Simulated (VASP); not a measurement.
## Nb4GaSe8: structure and properties in VASP

What structure and properties does PBEsol give Nb4GaSe8, and how near are they to the measured ones? The steps: full relaxation (PBEsol), second relaxation, single point with fields (PBEsol), bands along the symmetry lines (PBEsol), total and projected DOS (PBEsol), optical spectrum (PBEsol) and bands along the symmetry lines (TB-mBJ). The start is a cell from a database of measured crystal structures.

Method: PBEsol; plane waves and PAW (Nb_sv, Ga_d, Se), in the first sound run; inputs show where later runs differ, in VASP 6.6.1.

Experimental background.

“Cluster rearrangement by chiral charge order in lacunar spinel GaNb4Se8” (2024, arxiv:2401.03803) reports for GaNb4Se8, lacunar spinel, high-temperature cubic, by single-crystal synchrotron XRD (crystal grown by chemical vapor transport, 70 K): lattice constant a (cubic a, high-temperature phase) 10.4143 ± 0.0011 Å.

Report form: the programs' logs are mostly left out.

### 1. Starting point

Before any relaxation, the start is as follows. Symmetry: F-43m, No. 216, cubic system. The conventional cell has a = 10.420 Å, b = 10.420 Å, c = 10.420 Å, α = 90.00°, β = 90.00°, γ = 90.00°. Nearest to Nb lie 6 Se at 2.53 to 2.77 Å. Nearest to Ga lie 4 Se at 2.43 Å. Se has 3 Nb at 2.53 Å nearest. Nearest to Se lie 1 Ga at 2.43 Å and 3 Nb at 2.77 Å. Farther neighbours and most contacts between anions are not listed.

### 2. Full relaxation (PBEsol)

Properties are meant for the cell that this level of theory prefers, so cell and atoms are relaxed first (ISIF = 3) until forces and stress are small; EDIFFG sets the threshold. PBEsol restores the gradient expansion of exchange and is tuned for the cells of solids.

INCAR

```
SYSTEM = Nb4GaSe8
PREC = Accurate
ENCUT = 400
EDIFF = 1E-06
NELM = 100
ISMEAR = 0
SIGMA = 0.05
LREAL = .FALSE.
ALGO = Normal
GGA = PS
NBANDS = 70
LASPH = .TRUE.
LORBIT = 11
LWAVE = .FALSE.
LCHARG = .FALSE.
KPAR = 8
IBRION = 2
NSW = 60
ISIF = 3
EDIFFG = -0.01
```

POSCAR

```
Nb4GaSe8
1.0
    0.0000000000      5.2100000000      5.2100000000
    5.2100000000      0.0000000000      5.2100000000
    5.2100000000      5.2100000000      0.0000000000
Nb Ga Se
4 1 8
Direct
    0.3969000000      0.3969000000      0.3969000000
    0.8093000000      0.3969000000      0.3969000000
    0.3969000000      0.3969000000      0.8093000000
    0.3969000000      0.8093000000      0.3969000000
    0.0000000000      0.0000000000      0.0000000000
    0.6357000000      0.6357000000      0.6357000000
    0.0929000000      0.6357000000      0.6357000000
    0.6357000000      0.6357000000      0.0929000000
    0.6357000000      0.0929000000      0.6357000000
    0.1344000000      0.1344000000      0.1344000000
    0.5968000000      0.1344000000      0.1344000000
    0.1344000000      0.1344000000      0.5968000000
    0.1344000000      0.5968000000      0.1344000000
```

KPOINTS

```
Automatic mesh
0
Gamma
4 4 4
0 0 0
```

PAW data sets: Nb_sv, Ga_d and Se (PBE family, release 64).

On the command line:

```sh
$ mpirun -np 8 vasp_std
```

Elapsed: 82 s, on 8 MPI ranks of Intel Xeon 6975P-C (Granite Rapids), shared host; peak memory 3.5 GiB.

This run has no spin polarisation. Its electron count is odd, so without a moment it is a metal by construction. The k-mesh is coarse for a metal. The PAW data sets were made with PBE, which is usual practice but a small mismatch for other functionals. The run keeps the 24 symmetry operations of its start, so it cannot find a distortion of lower symmetry.

The steps of the relaxation:

```tsv
step	energy less that of the first step (eV)	largest force (eV/Å)	pressure (GPa)	volume (Å³)
1	0.0000	0.2269	-1.78	282.84
2	0.0225	0.5832	2.58	273.09
3	-0.0275	0.1499	0.00	278.62
4	-0.0330	0.0639	0.00	278.02
5	-0.0336	0.0649	0.01	277.74
6	-0.0342	0.0103	0.01	277.72
7	-0.0342	0.0041	0.00	277.71
```

```tsv
conventional cell, symmetrised	before	after	change
a (Å)	10.420	10.357	-0.6 %
b (Å)	10.420	10.357	-0.6 %
c (Å)	10.420	10.357	-0.6 %
volume (Å³/atom)	21.76	21.36	-1.8 %
```

The atoms that moved most (Å, as changes of fractional coordinates times the final cell):

```tsv
atom	dx	dy	dz	length
Se10	0.009	0.009	0.009	0.016
Se13	-0.009	0.009	-0.009	0.016
Se11	0.009	-0.009	-0.009	0.016
Se12	-0.009	-0.009	0.009	0.016
Se7	0.004	-0.004	-0.004	0.007
Se8	-0.004	-0.004	0.004	0.007
Se9	-0.004	0.004	-0.004	0.007
Se6	0.004	0.004	0.004	0.007
```

The relaxed structure:

```cif
data_structure
_symmetry_space_group_name_H-M 'P 1'
_symmetry_Int_Tables_number 1
_cell_length_a 7.3232
_cell_length_b 7.3232
_cell_length_c 7.3232
_cell_angle_alpha 60.000
_cell_angle_beta 60.000
_cell_angle_gamma 60.000
_cell_volume 277.71
loop_
_atom_site_label
_atom_site_type_symbol
_atom_site_fract_x
_atom_site_fract_y
_atom_site_fract_z
_atom_site_occupancy
Nb1 Nb 0.39696 0.39696 0.39696 1
Nb2 Nb 0.80913 0.39696 0.39696 1
Nb3 Nb 0.39696 0.39696 0.80913 1
Nb4 Nb 0.39696 0.80913 0.39696 1
Ga5 Ga 0.00000 0.00000 0.00000 1
Se6 Se 0.63611 0.63611 0.63611 1
Se7 Se 0.09167 0.63611 0.63611 1
Se8 Se 0.63611 0.63611 0.09167 1
Se9 Se 0.63611 0.09167 0.63611 1
Se10 Se 0.13531 0.13531 0.13531 1
Se11 Se 0.59406 0.13531 0.13531 1
Se12 Se 0.13531 0.13531 0.59406 1
Se13 Se 0.13531 0.59406 0.13531 1
```

This step gave:

```
electrons                       : 113
bands                           : 70
irreducible k-points            : 8
symmetry operations             : 24
free energy (TOTEN)             : -88.9342 eV
energy at zero smearing         : -88.9290 eV
Fermi energy                    : 6.162 eV
pressure                        : 0.002247 GPa
metallic                        : yes
SCF cycles over all ionic steps : 64
```

It ends with a largest force of 0.004 eV/Å and a pressure of 0.00 GPa. The volume lies -1.8 % from that of the database's start, which holds the thermal and zero-point expansion of its experiment.

### 3. Second relaxation

The basis stayed that of the start cell while the cell moved. A rerun from the cell reached resets it; the error of the finite cutoff stays.

INCAR is that of step 2.

POSCAR

```
Nb4GaSe8
1.0
    0.0000000000      5.1783004185      5.1783004185
    5.1783004185      0.0000000000      5.1783004185
    5.1783004185      5.1783004185      0.0000000000
Nb Ga Se
4 1 8
Direct
    0.3969568756      0.3969568756      0.3969568756
    0.8091293732      0.3969568756      0.3969568756
    0.3969568756      0.3969568756      0.8091293732
    0.3969568756      0.8091293732      0.3969568756
    0.0000000000      0.0000000000      0.0000000000
    0.6361104527      0.6361104527      0.6361104527
    0.0916686420      0.6361104527      0.6361104527
    0.6361104527      0.6361104527      0.0916686420
    0.6361104527      0.0916686420      0.6361104527
    0.1353141680      0.1353141680      0.1353141680
    0.5940574959      0.1353141680      0.1353141680
    0.1353141680      0.1353141680      0.5940574959
    0.1353141680      0.5940574959      0.1353141680
```

KPOINTS is that of step 2.

On the command line:

```sh
$ mpirun -np 8 vasp_std
```

It took 18 s on 8 MPI ranks; peak memory 3.1 GiB.

Little changed from the start: no atom moved by 0.005 Å and no cell edge by 0.1 %.

Numbers from this step:

```yaml
free_energy_toten: -88.9258 eV
energy_at_zero_smearing: -88.9206 eV
pressure: 0.001633 GPa
scf_cycles_over_all_ionic_steps: 15
```

It ends with a largest force of 0.005 eV/Å and a pressure of 0.00 GPa. The volume moved by under 0.01 %: the run met its threshold at the first step.

### 4. Single point with fields (PBEsol)

The relaxed cell gets a fresh self-consistent run, on a basis set for its own volume, to fix the density and to check the remaining stress.

INCAR: that of step 3 with these lines changed.

```diff
@@ -14,7 +14,5 @@
 LWAVE = .FALSE.
-LCHARG = .FALSE.
-KPAR = 8
-IBRION = 2
-NSW = 60
-ISIF = 3
-EDIFFG = -0.01
+LCHARG = .TRUE.
+ISIF = 2
+LELF = .TRUE.
+LVHAR = .TRUE.
```

POSCAR is that of step 3.

KPOINTS is that of step 3.

On the command line:

```sh
$ mpirun -np 8 vasp_std
```

The job ended after 14 s (8 MPI ranks; peak memory 1.4 GiB).

This step gave:

| Item | Value |
| --- | --- |
| SCF cycles | 15 |
| bands | 72 |
| pressure | -2.77e-4 GPa |

Valence electrons inside each PAW sphere by angular momentum. Sphere charges, by row:

```tsv
atom	s (e)	p (e)	d (e)	tot (e)
Nb1	2.161	6.021	2.445	10.63
Nb2	2.161	6.021	2.445	10.63
Nb3	2.161	6.021	2.445	10.63
Nb4	2.161	6.021	2.445	10.63
Ga5	0.877	0.723	10.02	11.62
Se6	1.473	2.369	0.064	3.906
Se7	1.473	2.369	0.064	3.906
Se8	1.473	2.369	0.064	3.906
Se9	1.473	2.369	0.064	3.906
Se10	1.445	2.394	0.038	3.877
Se11	1.445	2.394	0.038	3.877
Se12	1.445	2.394	0.038	3.877
Se13	1.445	2.394	0.038	3.877
```

Electrostatic potential energy in the ac plane at fractional y = 0.135, with atoms of Se within 0.2 Å of it. With pseudopotentials it is smooth inside the atoms' cores, unlike the true potential.

Ten even steps from '_' (-48 eV) to '@' (4 eV), each cell a mean:
```
**%%@@%%%%%%@@@@@@@@@@@@@@%%%%@@@@%%++++
**%%@@@@@@@@@@@@@@@@@@@@@@@@@@@@@@%%##++
##%%@@@@@@@@@@@@@@@@@@@@@@@@@@@@@@@@%%%%
%%%%@@@@@@@@@@@@@@@@@@@@@@@@@@@@@@@@@@@@
%%##%%@@@@@@@@@@@@%%##**##@@@@@@@@@@@@@@
++::--**@@@@@@@@@@%%--__..++%%@@@@@@@@%%
--____..++@@@@@@@@%%::__..__++@@@@@@@@%%
==__==--..##@@@@@@@@++__::....##@@@@@@@@
##::..--__==%%@@@@@@%%==______**@@@@@@@@
@@##::____==%%@@@@@@@@%%++::--##@@@@@@@@
@@@@##++==**%%@@@@@@@@@@@@%%%%%%@@@@@@@@
@@@@@@@@%%%%@@@@@@@@@@@@@@@@@@@@@@@@@@@@
@@@@@@@@@@@@@@@@@@@@@@@@@@@@@@@@@@@@@@@@
%%%%@@@@@@@@@@@@@@%%%%%%@@@@@@@@@@@@@@@@
**====##@@@@@@@@%%**====##@@@@@@@@@@@@%%
--____..**@@@@@@%%==____..++@@@@@@@@@@%%
==__--::..##@@@@@@++__----..**@@@@@@@@%%
##..::--__==@@@@@@##::..==__--%%@@@@@@@@
%%**..____==%%@@@@@@##::____::##%%%%%%%%
%%%%##==--**%%@@@@@@@@##==--++%%%%##****
```
Columns run along a (7.3 Å; values clipped at the 3rd and 97th percentile), rows up along c (7.3 Å). Atoms in or near the plane, at fractional coordinates: Se at (0.14, 0.14), Se at (0.59, 0.14), Se at (0.14, 0.59).

ELF in the ac plane at fractional y = 0.135, with atoms of Se within 0.2 Å of it. It is the smooth field of the valence electrons, not physical close to the nuclei.

Ten even steps from '_' (0.05) to '@' (0.86), each cell a mean:
```
----**##%%%%##--..__::++%%%%%%##++--::::
::::----==++==::........--==++==--::::::
----::..........::--==--::......__..::--
****==::______..==**%%##++--________--++
%%@@%%**--____..++%%@@@@@@##==..__..==##
@@@@@@@@##--__..++%%@@@@@@@@##==__..++%%
@@%%##%%@@##::..==%%@@##**%%@@##--..==%%
@@%%++**@@@@**..--##@@%%++**@@@@++::--%%
@@@@##**%%@@%%--..++%%@@%%##@@@@##--..++
**@@@@%%@@@@%%==..::++%%@@@@@@@@%%==..::
::++%%%%@@%%##--..__::++##%%%%%%**--..__
....--++****==::........--==++++==::....
==--....::::....::--==--............::--
%%%%**--..____..==##%%%%**::______..==##
@@@@@@%%++..__::**%%@@@@@@##--____..++%%
@@@@%%%%%%++..::**@@@@%%@@@@##--__..==%%
@@%%++**%%%%--..++%%%%****%%@@**::..--##
@@@@**++%%@@**..--%%@@##++##@@%%==::--**
##@@@@%%@@@@%%--..++@@@@%%%%@@@@**--::--
==##@@@@@@@@%%==..::**@@@@@@@@%%**--::--
```
Columns run along a (7.3 Å), rows up along c (7.3 Å). Atoms in or near the plane, at fractional coordinates: Se at (0.14, 0.14), Se at (0.59, 0.14), Se at (0.14, 0.59).

Valence density in the ac plane at fractional y = 0.135, with atoms of Se within 0.2 Å of it. It is the smooth field of the valence electrons, not physical close to the nuclei.

Values in e/Å³, 11 rows by 16 columns, each cell a mean:
```
0.45 0.25 0.24 0.28 0.26 0.19 0.13 0.11 0.13 0.19 0.27 0.28 0.23 0.22 0.39 0.73
0.35 0.24 0.13 0.08 0.07 0.08 0.12 0.19 0.23 0.18 0.12 0.08 0.07 0.08 0.15 0.29
0.51 0.54 0.35 0.14 0.06 0.06 0.14 0.36 0.62 0.64 0.42 0.18 0.07 0.06 0.11 0.28
0.74 0.66 0.62 0.58 0.24 0.10 0.14 0.40 0.77 0.60 0.61 0.63 0.27 0.10 0.12 0.34
0.61 0.59 0.10 0.65 0.62 0.23 0.13 0.24 0.58 0.71 0.51 0.80 0.59 0.23 0.13 0.22
0.22 0.49 0.66 0.72 0.62 0.30 0.14 0.13 0.21 0.40 0.58 0.62 0.48 0.25 0.14 0.12
0.14 0.16 0.21 0.26 0.24 0.18 0.14 0.14 0.14 0.14 0.15 0.16 0.15 0.13 0.12 0.13
0.43 0.44 0.29 0.15 0.10 0.11 0.19 0.36 0.46 0.37 0.19 0.09 0.05 0.06 0.12 0.26
0.75 0.70 0.64 0.54 0.22 0.12 0.23 0.60 0.75 0.64 0.64 0.32 0.11 0.07 0.12 0.34
0.64 0.56 0.08 0.65 0.58 0.22 0.17 0.45 0.70 0.15 0.41 0.72 0.36 0.17 0.15 0.27
0.38 0.58 0.69 0.76 0.65 0.31 0.14 0.18 0.42 0.68 0.72 0.74 0.49 0.32 0.36 0.39
```
Columns run along a (7.3 Å), rows up along c (7.3 Å). Atoms in or near the plane, at fractional coordinates: Se at (0.14, 0.14), Se at (0.59, 0.14), Se at (0.14, 0.59).

In this run the pressure is 0.00 GPa, small enough to go on.

### 5. Bands along the symmetry lines (PBEsol)

Levels along the symmetry lines show where the bands peak and cross; KPOINTS_OPT computes them in the converged potential.

INCAR

```
SYSTEM = Nb4GaSe8
PREC = Accurate
ENCUT = 400
EDIFF = 1E-06
NELM = 100
ISMEAR = 0
SIGMA = 0.05
LREAL = .FALSE.
ALGO = Normal
GGA = PS
NBANDS = 87
LASPH = .TRUE.
LORBIT = 11
LWAVE = .FALSE.
LCHARG = .FALSE.
KPAR = 8
```

POSCAR is that of step 4.

KPOINTS is that of step 4.

KPOINTS_OPT

```
Line mode
12
Line-mode
Reciprocal
  0.00000000   0.00000000   0.00000000 GAMMA
  0.50000000   0.00000000   0.50000000 X

  0.50000000   0.00000000   0.50000000 X
  0.50000000   0.25000000   0.75000000 W

  0.50000000   0.25000000   0.75000000 W
  0.37500000   0.37500000   0.75000000 K

  0.37500000   0.37500000   0.75000000 K
  0.00000000   0.00000000   0.00000000 GAMMA

  0.00000000   0.00000000   0.00000000 GAMMA
  0.50000000   0.50000000   0.50000000 L

  0.50000000   0.50000000   0.50000000 L
  0.62500000   0.25000000   0.62500000 U

  0.62500000   0.25000000   0.62500000 U
  0.50000000   0.25000000   0.75000000 W

  0.50000000   0.25000000   0.75000000 W
  0.50000000   0.50000000   0.50000000 L

  0.50000000   0.50000000   0.50000000 L
  0.37500000   0.37500000   0.75000000 K

  0.62500000   0.25000000   0.62500000 U
  0.50000000   0.00000000   0.50000000 X
```

On the command line:

```sh
$ mpirun -np 8 vasp_std
```

Wall time 2.6 min (8 MPI ranks); peak memory 3.6 GiB; 21 min of CPU time.

Spin-orbit coupling is off here; it would split degenerate levels.

This step gave:

- bands: 87
- pressure: -0.003530 GPa

Electronic bands along the path, in eV, zero at the Fermi level; # counts the bands kept:

```tsv
point	#25	#26	#27	#28	#29	#30	#31	#32
Γ	-0.97	-0.97	-0.97	0.10	0.10	0.10	0.71	2.23
0.45 of the way	-1.32	-0.85	-0.69	-0.06	0.29	0.29	1.17	2.04
X	-1.48	-0.50	-0.47	-0.24	0.36	0.36	1.32	1.81
0.45 of the way	-1.22	-0.53	-0.49	-0.15	0.30	0.34	1.43	1.84
W	-1.03	-0.60	-0.49	-0.03	0.19	0.30	1.64	1.91
0.55 of the way	-1.11	-0.58	-0.50	-0.05	0.23	0.30	1.54	1.88
K	-1.20	-0.55	-0.53	-0.07	0.27	0.29	1.48	1.86
0.55 of the way	-1.25	-0.75	-0.74	0.14	0.17	0.28	1.02	1.95
Γ	-0.97	-0.97	-0.97	0.10	0.10	0.10	0.71	2.23
0.45 of the way	-1.21	-0.79	-0.79	0.18	0.18	0.19	0.90	2.00
L	-1.51	-0.66	-0.66	0.15	0.21	0.21	0.94	1.94
0.45 of the way	-1.31	-0.64	-0.61	0.08	0.21	0.25	1.19	1.92
U	-1.20	-0.55	-0.53	-0.07	0.27	0.29	1.48	1.86
0.45 of the way	-1.11	-0.58	-0.50	-0.05	0.23	0.30	1.54	1.88
W	-1.03	-0.60	-0.49	-0.03	0.19	0.30	1.64	1.91
0.45 of the way	-1.18	-0.64	-0.56	0.04	0.19	0.28	1.35	1.92
L	-1.51	-0.66	-0.66	0.15	0.21	0.21	0.94	1.94
0.45 of the way	-1.31	-0.64	-0.61	0.08	0.21	0.25	1.19	1.92
K	-1.20	-0.55	-0.53	-0.07	0.27	0.29	1.48	1.86
jump to U	-1.20	-0.55	-0.53	-0.07	0.27	0.29	1.48	1.86
0.55 of the way	-1.33	-0.50	-0.49	-0.19	0.34	0.34	1.38	1.82
X	-1.48	-0.50	-0.47	-0.24	0.36	0.36	1.32	1.81
```

Of the projections kept (Nb, Ga, Se), the largest for each band there; the rest of the weight can lie on other orbitals:

```tsv
point	#25	#26	#27	#28	#29	#30	#31	#32
Γ	Se 0.82	Se 0.82	Se 0.82	Nb 0.87	Nb 0.87	Nb 0.87	Se 0.45	Nb 0.75
X	Nb 0.71	Nb 0.83	Nb 0.70	Nb 0.85	Nb 0.84	Nb 0.84	Nb 0.83	Nb 0.83
W	Nb 0.56	Nb 0.80	Nb 0.80	Nb 0.89	Nb 0.82	Nb 0.85	Nb 0.69	Nb 0.75
K	Nb 0.61	Nb 0.74	Nb 0.83	Nb 0.87	Nb 0.85	Nb 0.83	Nb 0.71	Nb 0.85
Γ	Se 0.82	Se 0.82	Se 0.82	Nb 0.87	Nb 0.87	Nb 0.87	Se 0.45	Nb 0.75
L	Nb 0.72	Nb 0.81	Nb 0.81	Nb 0.81	Nb 0.88	Nb 0.88	Se 0.41	Nb 0.79
```

There is no gap at this level.

### 6. Total and projected DOS (PBEsol)

A density of states needs more k-points than a total energy; ISMEAR = -5 takes tetrahedra, and LORBIT projects the states on the PAW spheres. The mesh is finer than in the run before.

INCAR: that of step 5 with these lines changed.

```diff
@@ -5,3 +5,3 @@
 NELM = 100
-ISMEAR = 0
+ISMEAR = -5
 SIGMA = 0.05
@@ -16 +16,2 @@
 KPAR = 8
+NEDOS = 2001
```

POSCAR is that of step 5.

KPOINTS

```
Automatic mesh
0
Gamma
6 6 6
0 0 0
```

On the command line:

```sh
$ mpirun -np 8 vasp_std
```

Elapsed: 39 s, on 8 MPI ranks; peak memory 3.7 GiB; 5.1 min of CPU time.

With tetrahedra the forces and stress of a metal are not exact derivatives of the energy.

This step gave:

```
irreducible k-points   : 16
free energy (TOTEN)    : -88.9196 eV
Fermi energy           : 6.192 eV
pressure               : -0.01050 GPa
DOS at the Fermi level : 9.187 states/eV/cell
```

The density of states has structure finer than the step of the table below, so its rows give means over 0.5 eV, whole bins alone (the curve runs from -12.0 to 2.22 eV). Peaks (eV: height): total -3.03: 26.3, -0.65: 19.5, 0.26: 27.8, 1.87: 26.8; Se p -3.52: 6.61, -3.03: 9.99, -2.68: 7.18, -2.12: 7.72; Nb d -3.03: 4.90, -0.65: 10.5, 0.26: 17.2, 1.87: 15.2; Se s -3.52: 0.276, -3.03: 0.255, 1.38: 0.313, 1.87: 0.850; Ga p -4.01: 0.344, -3.03: 0.268, -2.68: 0.278, 1.87: 0.678.

States under -12.0 eV and over 2.2 eV are left out. Table of density of states by energy, zero at the Fermi level; means over each step; 7 of 9 lines; values in states/eV/cell:

```tsv
energy (eV)	total	Se p	Nb d	Se s	Ga p	Se d	Nb p
-8.5	0	0	0	0	0	0	0
-8.0	0.115	0.0279	0.00275	0.00227	1.4e-4	2.3e-4	2.3e-4
-7.5	1.09	0.261	0.0250	0.0392	0.00345	0.00307	0.00346
-7.0	2.78	0.637	0.0630	0.149	0.00799	0.0139	0.0102
-6.5	0.0241	0.00531	5.7e-4	0.00148	3.4e-5	1.4e-4	7.8e-5
-6.0	0.866	0.283	0.0670	0.00382	0.0186	0.00159	0.00268
-5.5	9.08	3.07	0.808	0.0672	0.168	0.0231	0.0724
-5.0	9.58	3.26	0.862	0.118	0.110	0.0358	0.0823
-4.5	8.56	2.97	0.881	0.122	0.0731	0.0383	0.112
-4.0	8.33	2.95	1.16	0.123	0.206	0.0487	0.0868
-3.5	12.5	4.63	2.00	0.157	0.146	0.0851	0.161
-3.0	18.2	6.99	3.18	0.172	0.191	0.133	0.304
-2.5	8.95	3.58	1.46	0.0741	0.0946	0.0705	0.169
-2.0	10.9	4.82	1.23	0.0686	0.104	0.0719	0.227
-1.5	7.83	2.96	1.64	0.0708	0.162	0.0674	0.0995
-1.0	2.93	0.627	1.21	0.0187	0.0259	0.0434	0.0170
-0.5	6.44	0.794	3.49	0.00829	0.00254	0.102	0.0284
0.0	9.22	0.668	5.66	0.0418	0.0843	0.180	0.0231
0.5	2.80	0.245	1.73	0.0165	0.0170	0.0414	0.00448
1.0	2.17	0.288	0.610	0.148	0.0660	0.0659	0.0121
1.5	1.87	0.162	0.848	0.121	0.0312	0.0466	0.00642
```

The finer mesh and the other smearing move the Fermi level by +0.03 eV from the 4×4×4 run, a small shift, which tests the Fermi level alone. Of the states within 0.3 eV of the Fermi level, the largest shares in the PAW spheres are Nb d 61 % and Se p 8 %. The rest lies in smaller channels or between the spheres.

### 7. Optical spectrum (PBEsol)

LOPTICS sums transitions from filled to empty bands. NBANDS is raised for it.

INCAR

```
SYSTEM = Nb4GaSe8
PREC = Accurate
ENCUT = 400
EDIFF = 1E-06
NELM = 100
ISMEAR = 0
SIGMA = 0.05
LREAL = .FALSE.
ALGO = Normal
GGA = PS
NBANDS = 160
LASPH = .TRUE.
LORBIT = 11
LWAVE = .FALSE.
LCHARG = .FALSE.
KPAR = 8
LOPTICS = .TRUE.
NEDOS = 1500
CSHIFT = 0.1
```

POSCAR is that of step 6.

KPOINTS is that of step 6.

On the command line:

```sh
$ mpirun -np 8 vasp_std
```

Run time: 61 s. Hardware: 8 MPI ranks; peak memory 7 GiB.

These are independent-particle spectra without excitons or local fields, and fine structure depends on the mesh and on CSHIFT. The intraband (Drude) part is not in this spectrum.

This step gave:

```
bands                   : 160
free energy (TOTEN)     : -88.9238 eV
energy at zero smearing : -88.9178 eV
Fermi energy            : 6.185 eV
pressure                : 0.001657 GPa
```

The imaginary dielectric function, xx has structure finer than the step of the table below, so its rows give means over 1 eV, whole bins alone (the curve runs from 0 to 25.0 eV). Peaks (eV: height): 0.2: 17.0, 0.9: 11.1, 1.6: 10.1, 5.1: 16.0.

Table of imaginary dielectric function, xx by photon energy; means over each step:

```tsv
photon energy (eV)	imaginary dielectric function, xx
1	7.81
2	8.70
3	10.5
4	11.4
5	14.0
6	9.15
7	5.67
8	4.29
9	4.72
10	4.22
11	2.75
12	2.15
13	1.70
14	1.40
15	1.13
16	0.856
17	0.569
18	0.443
19	0.390
20	0.341
21	0.282
22	0.225
23	0.194
24	0.143
```

Real dielectric function, xx against photon energy:

```tsv
photon energy (eV)	real dielectric function, xx
0	36.8
1	12.5
2	11.1
3	10.3
4	6.34
5	4.77
6	-3.32
7	-1.91
8	-1.01
9	-0.572
10	-1.96
11	-1.85
12	-1.52
13	-1.23
14	-1.10
15	-0.923
16	-0.820
17	-0.588
18	-0.333
19	-0.163
20	-0.0309
21	0.0447
22	0.142
23	0.226
24	0.291
```

(Part 1 of 2 ends here.)

[Lines on the potential files, build, host, timing and source positions are cut from VASP's logs without a mark.]

[Logs are printed without paths, hosts, clocks, repeated set-up lines and the standing remarks that a program may print on its own settings, such as how far it seeks lower states.]

[Hosts, paths, dates, database ids (printed as entryN), source tags and the programs' standing remarks are cut or masked in the printed files.]

[A measured line is paired with the nearest computed mode of its activity, which favours agreement.]

[In band tables of VASP the shares of atoms and orbitals are scaled to a sum of 1 inside the atoms' spheres.]
